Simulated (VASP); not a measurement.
# LaCuSeO (P4/nmm) in VASP: single point with r2SCAN+U

Aim: the single point of LaCuSeO with r2SCAN+U.

All numbers are computed with VASP 6.6.1; they aren't measurements. Logs are shortened: lines on timing, memory, paths and dates and some standing lists are left out, and cuts for length are marked.

**The experiment to reproduce.**

From “Optimizing accuracy and efficacy in data-driven materials discovery for the solar production of hydrogen”, 2021, arxiv:2102.01154, for a bulk crystal of LaCuSeO: band gap 2.82 eV.

The results are compared with them further down.

### Step 1. The cell of the first run

It takes space group P4/nmm (No. 129, tetragonal). Conventional cell: a = 4.082 Å, b = 4.082 Å, c = 8.829 Å, α = 90.00°, β = 90.00°, γ = 90.00°. Within 3.3 Å of Cu (site symmetry -4m2) lie 4 Se at 2.53 Å and 4 Cu at 2.89 Å. La (site symmetry 4mm) has 4 O at 2.39 Å within 3.2 Å. Within 3.4 Å of Se (site symmetry 4mm) lie 4 Cu at 2.53 Å and 4 La at 3.34 Å. Within 3.2 Å of O (site symmetry -4m2) lie 4 La at 2.39 Å and 4 O at 2.89 Å.

### Step 2. Single point, r2SCAN+U

Contents of POSCAR:

```
LaCuSeO
1.0
    4.0817420000      0.0000000000      0.0000000000
    0.0000000000      4.0817420000      0.0000000000
    0.0000000000      0.0000000000      8.8291290000
Cu La Se O
2 2 2 2
Direct
    0.2500000000      0.7500000000      0.5000000000
    0.7500000000      0.2500000000      0.5000000000
    0.2500000000      0.2500000000      0.1398000000
    0.7500000000      0.7500000000      0.8602000000
    0.2500000000      0.2500000000      0.6698000000
    0.7500000000      0.7500000000      0.3302000000
    0.2500000000      0.7500000000      0.0000000000
    0.7500000000      0.2500000000      0.0000000000
```

Contents of INCAR.step1:

```
SYSTEM = LaCuSeO
PREC     = Accurate       ! precision mode
ENCUT    = 520            ! plane-wave cutoff, eV
ISMEAR   = 0              ! smearing method
SIGMA    = 0.0357         ! smearing width, eV
LREAL    = .False.        ! projectors in reciprocal space
LASPH    = .True.         ! aspherical terms in the spheres
NELM     = 150            ! most SCF steps
LMAXMIX  = 6              ! l up to which the mixer works
LDAU     = .True.         ! DFT+U
LDAUTYPE = 2            
LDAUL    = -1 3 -1 -1     ! shell
LDAUU    = 0 6.66 0 0     ! U, eV
LDAUJ    = 0 0 0 0      
NBANDS   = 44             ! bands
GGA      = PE             ! functional
ALGO     = Normal         ! electronic algorithm
EDIFF    = 1E-4           ! SCF threshold, eV
LWAVE    = .True.         ! write WAVECAR
LCHARG   = .False.        ! write CHGCAR
```

Contents of INCAR.step2:

```
SYSTEM = LaCuSeO
PREC     = Accurate       ! precision mode
ENCUT    = 520            ! plane-wave cutoff, eV
EDIFF    = 1E-7           ! SCF threshold, eV
ISMEAR   = 0              ! smearing method
SIGMA    = 0.0357         ! smearing width, eV
LREAL    = .False.        ! projectors in reciprocal space
LASPH    = .True.         ! aspherical terms in the spheres
NELM     = 150            ! most SCF steps
ALGO     = Normal         ! electronic algorithm
ISIF     = 2              ! what is computed and relaxed
LWAVE    = .False.        ! write WAVECAR
LCHARG   = .False.        ! write CHGCAR
LMAXMIX  = 6              ! l up to which the mixer works
LDAU     = .True.         ! DFT+U
LDAUTYPE = 2            
LDAUL    = -1 3 -1 -1     ! shell
LDAUU    = 0 6.66 0 0     ! U, eV
LDAUJ    = 0 0 0 0      
LDAUPRINT= 1            
METAGGA  = R2SCAN         ! meta-GGA
LMIXTAU  = .True.       
NBANDS   = 44             ! bands
ISTART   = 1
```

Contents of KPOINTS:

```
regular mesh
0
Gamma
  6 6 3
  0 0 0
```

Potentials or basis: VASP PAW PBE potentials, release 64 (Cu, La, Se, O).

Launch:

```
> cat potpaw_PBE.64/Cu/POTCAR potpaw_PBE.64/La/POTCAR potpaw_PBE.64/Se/POTCAR potpaw_PBE.64/O/POTCAR > POTCAR
> cp INCAR.step1 INCAR
> mpirun -np 1 vasp_std > vasp.out
> cp INCAR.step2 INCAR
> mpirun -np 1 vasp_std > vasp.out
```

OUTCAR:

```text
SYSTEM = LaCuSeO
   PREC = Accurate
   ENCUT = 520
   EDIFF = 1E-7
   ISMEAR = 0
   LREAL = .False.
   LASPH = .True.
   NELM = 150
   ISIF = 2
   METAGGA = R2SCAN
   ISTART = 1

 ion  position               nearest neighbor table
   1  0.250  0.750  0.500-   5 2.53   6 2.53   5 2.53   6 2.53
   2  0.750  0.250  0.500-   5 2.53   6 2.53   6 2.53   5 2.53
   3  0.250  0.250  0.140-   7 2.39   8 2.39   7 2.39   8 2.39
   4  0.750  0.750  0.860-   7 2.39   8 2.39   8 2.39   7 2.39
   5  0.250  0.250  0.670-   1 2.53   2 2.53   1 2.53   2 2.53
   6  0.750  0.750  0.330-   1 2.53   2 2.53   2 2.53   1 2.53
   7  0.250  0.750  0.000-   3 2.39   4 2.39   3 2.39   4 2.39
   8  0.750  0.250  0.000-   3 2.39   4 2.39   4 2.39   3 2.39

  LATTYP: Found a simple tetragonal cell.
 ALAT       =     4.0817420000
 C/A-ratio  =     2.1630786561

  Lattice vectors:

 A1 = (   4.0817420000,   0.0000000000,   0.0000000000)
 A2 = (   0.0000000000,   4.0817420000,   0.0000000000)
 A3 = (   0.0000000000,   0.0000000000,   8.8291290000)

Analysis of symmetry for initial positions (statically):
=====================================================================
 Subroutine PRICEL returns:
 Original cell was already a primitive cell.

 Routine SETGRP: Setting up the symmetry group for a
 simple tetragonal supercell.

 Subroutine GETGRP returns: Found 16 space group operations
 (whereof  4 operations were pure point group operations)
 out of a pool of 16 trial point group operations.

The static configuration has the point symmetry C_2h.
 The point group associated with its full space group is D_4h.
[... 235 lines left out ...]
  o =  0.0078  v =  0.0000  0.0000  0.0000  0.0000  0.0000  0.0000  0.0000  0.0000  1.0000 -0.0000 -0.0000 -0.0000 -0.0000  0.0000      0.0000  0.0000  0.0000  0.0000  0.0000  0.0000  0.0000  0.0000  0.0000  0.0000  0.0000  0.0000  0.0000  0.0000
  o =  0.0083  v =  0.0000 -0.0000 -0.0000 -1.0000 -0.0000  0.0000 -0.0000  0.0000  0.0000  0.0000  0.0000  0.0000  0.0000  0.0000      0.0000  0.0000  0.0000  0.0000  0.0000  0.0000  0.0000  0.0000  0.0000  0.0000  0.0000  0.0000  0.0000  0.0000
  o =  0.0083  v =  0.0000  0.0000  0.0000  0.0000  0.0000  0.0000  0.0000  0.0000 -0.0000 -0.0000 -1.0000 -0.0000  0.0000 -0.0000      0.0000  0.0000  0.0000  0.0000  0.0000  0.0000  0.0000  0.0000  0.0000  0.0000  0.0000  0.0000  0.0000  0.0000
  o =  0.0094  v = -0.9878  0.0000 -0.1480 -0.0000 -0.0071 -0.0000  0.0475  0.0000  0.0000  0.0000  0.0000  0.0000  0.0000  0.0000      0.0000  0.0000  0.0000  0.0000  0.0000  0.0000  0.0000  0.0000  0.0000  0.0000  0.0000  0.0000  0.0000  0.0000
  o =  0.0094  v =  0.0000  0.0000  0.0000  0.0000  0.0000  0.0000  0.0000 -0.9878  0.0000 -0.1480 -0.0000 -0.0071 -0.0000  0.0475      0.0000  0.0000  0.0000  0.0000  0.0000  0.0000  0.0000  0.0000  0.0000  0.0000  0.0000  0.0000  0.0000  0.0000
  o =  0.0094  v =  0.0000  0.0000  0.0000  0.0000  0.0000  0.0000  0.0000  0.0475 -0.0000  0.0071 -0.0000 -0.1480 -0.0000  0.9878      0.0000  0.0000  0.0000  0.0000  0.0000  0.0000  0.0000  0.0000  0.0000  0.0000  0.0000  0.0000  0.0000  0.0000
  o =  0.0094  v =  0.0475 -0.0000  0.0071 -0.0000 -0.1480 -0.0000  0.9878  0.0000  0.0000  0.0000  0.0000  0.0000  0.0000  0.0000      0.0000  0.0000  0.0000  0.0000  0.0000  0.0000  0.0000  0.0000  0.0000  0.0000  0.0000  0.0000  0.0000  0.0000
  o =  0.0180  v =  0.0000  0.0000 -0.0000  0.0000 -0.0000  1.0000  0.0000  0.0000  0.0000  0.0000  0.0000  0.0000  0.0000  0.0000      0.0000  0.0000  0.0000  0.0000  0.0000  0.0000  0.0000  0.0000  0.0000  0.0000  0.0000  0.0000  0.0000  0.0000
  o =  0.0180  v =  0.0000  0.0000  0.0000  0.0000  0.0000  0.0000  0.0000  0.0000  0.0000 -0.0000  0.0000 -0.0000  1.0000  0.0000      0.0000  0.0000  0.0000  0.0000  0.0000  0.0000  0.0000  0.0000  0.0000  0.0000  0.0000  0.0000  0.0000  0.0000

 number of electron      67.9999955 magnetization

 Free energy of the ion-electron system (eV)
  ---------------------------------------------------
  ext. energy  EPLUGINS =         0.00000000
  ---------------------------------------------------
  free energy    TOTEN  =      -138.56927505 eV

  energy without entropy =     -138.56927505  energy(sigma->0) =     -138.56927505

 E-fermi :   6.9574     XC(G=0): -11.0794

 val. band max:        6.8071730853   @ k =   0.0000   0.0000   0.0000
 cond. band min:       8.7800313622   @ k =   0.0000   0.0000   0.0000
 fundamental gap:      1.9728582769
 Fermi energy:         6.9574419703

 k-point     1 :       0.0000    0.0000    0.0000
  band No.  band energies     occupation
      1     -26.6705      2.00000
      2     -26.4681      2.00000
      3     -13.3604      2.00000
      4     -12.0278      2.00000
      5     -10.0042      2.00000
      6     -10.0042      2.00000
[... 929 lines left out ...]
     43      12.9207      0.00000
     44      12.9267      0.00000

------------------------ aborting loop because EDIFF is reached ----------------------------------------

  FORCE on cell =-STRESS in cart. coord.  units (eV):
  Direction    XX          YY          ZZ          XY          YZ          ZX
  --------------------------------------------------------------------------------------
  -------------------------------------------------------------------------------------
  Total        0.8131009      0.8131009      0.7959181      0.0000000      0.0000000      0.0000000
  in kB        8.8561729      8.8561729      8.6690195      0.0000000      0.0000000      0.0000000
  external PRESSURE =       8.7937884 kB  Pullay stress =       0.0000000 kB

 VOLUME and BASIS-vectors are now :
 -----------------------------------------------------------------------------
  energy-cutoff  :      520.00
  volume of cell :      147.10
      direct lattice vectors                 reciprocal lattice vectors
     4.081742000  0.000000000  0.000000000     0.244993437  0.000000000  0.000000000
     0.000000000  4.081742000  0.000000000     0.000000000  0.244993437  0.000000000
     0.000000000  0.000000000  8.829129000     0.000000000  0.000000000  0.113261455

 POSITION                                       TOTAL-FORCE (eV/Angst)
 -----------------------------------------------------------------------------------
      1.02044      3.06131      4.41456         0.000000     -0.000000     -0.000000
      3.06131      1.02044      4.41456        -0.000000      0.000000     -0.000000
      1.02044      1.02044      1.23431        -0.000000     -0.000000      0.382710
      3.06131      3.06131      7.59482         0.000000      0.000000     -0.382710
      1.02044      1.02044      5.91375        -0.000000      0.000000     -0.297227
      3.06131      3.06131      2.91538         0.000000      0.000000      0.297227
      1.02044      3.06131      0.00000        -0.000000      0.000000     -0.000000
      3.06131      1.02044      0.00000         0.000000      0.000000     -0.000000
 -----------------------------------------------------------------------------------
    total drift:                                0.000000     -0.000000      0.000000

  FREE ENERGIE OF THE ION-ELECTRON SYSTEM (eV)
  ---------------------------------------------------
  free  energy   TOTEN  =      -138.5692750468 eV

  energy  without entropy=     -138.5692750468  energy(sigma->0) =     -138.56927505
```

OSZICAR.step1:

```text
N       E                     dE             d eps       ncg     rms          rms(c)
DAV:   1     0.829948503313E+03    0.82995E+03   -0.25820E+04  1776   0.221E+03
DAV:   2     0.180372478379E+03   -0.64958E+03   -0.61398E+03  2096   0.424E+02
DAV:   3    -0.227076882449E+02   -0.20308E+03   -0.19456E+03  3028   0.232E+02
DAV:   4    -0.555463485741E+02   -0.32839E+02   -0.31644E+02  3228   0.124E+02
DAV:   5    -0.577500333147E+02   -0.22037E+01   -0.21519E+01  3384   0.323E+01    0.216E+01
DAV:   6    -0.551470971154E+02    0.26029E+01   -0.13719E+02  2744   0.139E+02    0.177E+01
DAV:   7    -0.488897596940E+02    0.62573E+01   -0.42898E+01  2800   0.943E+01    0.585E+00
DAV:   8    -0.491442140222E+02   -0.25445E+00   -0.79722E+00  3432   0.303E+01    0.262E+00
DAV:   9    -0.491772859312E+02   -0.33072E-01   -0.78554E-01  3428   0.793E+00    0.709E-01
DAV:  10    -0.491807542250E+02   -0.34683E-02   -0.16413E-01  3232   0.547E+00    0.513E-01
DAV:  11    -0.491790933880E+02    0.16608E-02   -0.38813E-02  3052   0.346E+00    0.195E-01
DAV:  12    -0.491802431776E+02   -0.11498E-02   -0.10770E-02  3304   0.872E-01    0.530E-02
DAV:  13    -0.491803439654E+02   -0.10079E-03   -0.17257E-03  3256   0.281E-01    0.427E-02
DAV:  14    -0.491803301588E+02    0.13807E-04   -0.15975E-04  1800   0.118E-01
   1 F= -.49180330E+02 E0= -.49180330E+02  d E =-.239391E-21
```

It took 17 min on 1 thread of Intel Xeon 8481C, shared host; peak memory 0.35 GiB.

Results:

- Free energy: -138.5693 eV
- Pressure: 0.9 GPa
- Largest force: 0.383 eV/Å
- Band gap on the k mesh: 1.97 eV

Forces in eV/Å, atoms in the order of the input:
```
Cu   0.000  0.000  0.000
Cu   0.000  0.000  0.000
La   0.000  0.000  0.383
La   0.000  0.000 -0.383
Se   0.000  0.000 -0.297
Se   0.000  0.000  0.297
O    0.000  0.000  0.000
O    0.000  0.000  0.000
```

Levels at points of the mesh, in eV from the valence-band top:
```csv
k point,band 32,band 33,band 34,band 35,band 36,band 37
"(0.00, 0.00, 0.00)",-0.47,0.00,0.00,1.97,2.15,2.37
"(0.50, 0.00, 0.00)",-0.80,-0.66,-0.66,2.49,2.49,3.24
"(0.50, 0.50, 0.00)",-1.79,-1.14,-1.14,2.67,2.67,3.45
```

Eigenvalues of the final occupation matrices:
```
    site  spin  trace                         eigenvalues
site 3 f     1   0.06  0.01 0.01 0.01 0.01 0.01 0.01 0.02
site 3 f     2   0.06  0.01 0.01 0.01 0.01 0.01 0.01 0.02
site 4 f     1   0.06  0.01 0.01 0.01 0.01 0.01 0.01 0.02
site 4 f     2   0.06  0.01 0.01 0.01 0.01 0.01 0.01 0.02
```

Caveat: the PAW data sets were made with another functional, which shifts forces and pressure a little; spin-orbit coupling is left out, which moves the levels of the heavy elements.

### Step 3. Against experiment

Step 2. Against the measured gap of LaCuSeO, 2.82 eV (quoted in “Optimizing accuracy and efficacy in data-driven materials discovery for the solar production of hydrogen”, 2021, arxiv:2102.01154), the calculated 1.97 eV is off by -0.85 eV. Spin-orbit coupling on La, Se is left out. The value is that of r2SCAN+U on a finite k mesh, which can miss the band edges, without temperature or zero-point motion.
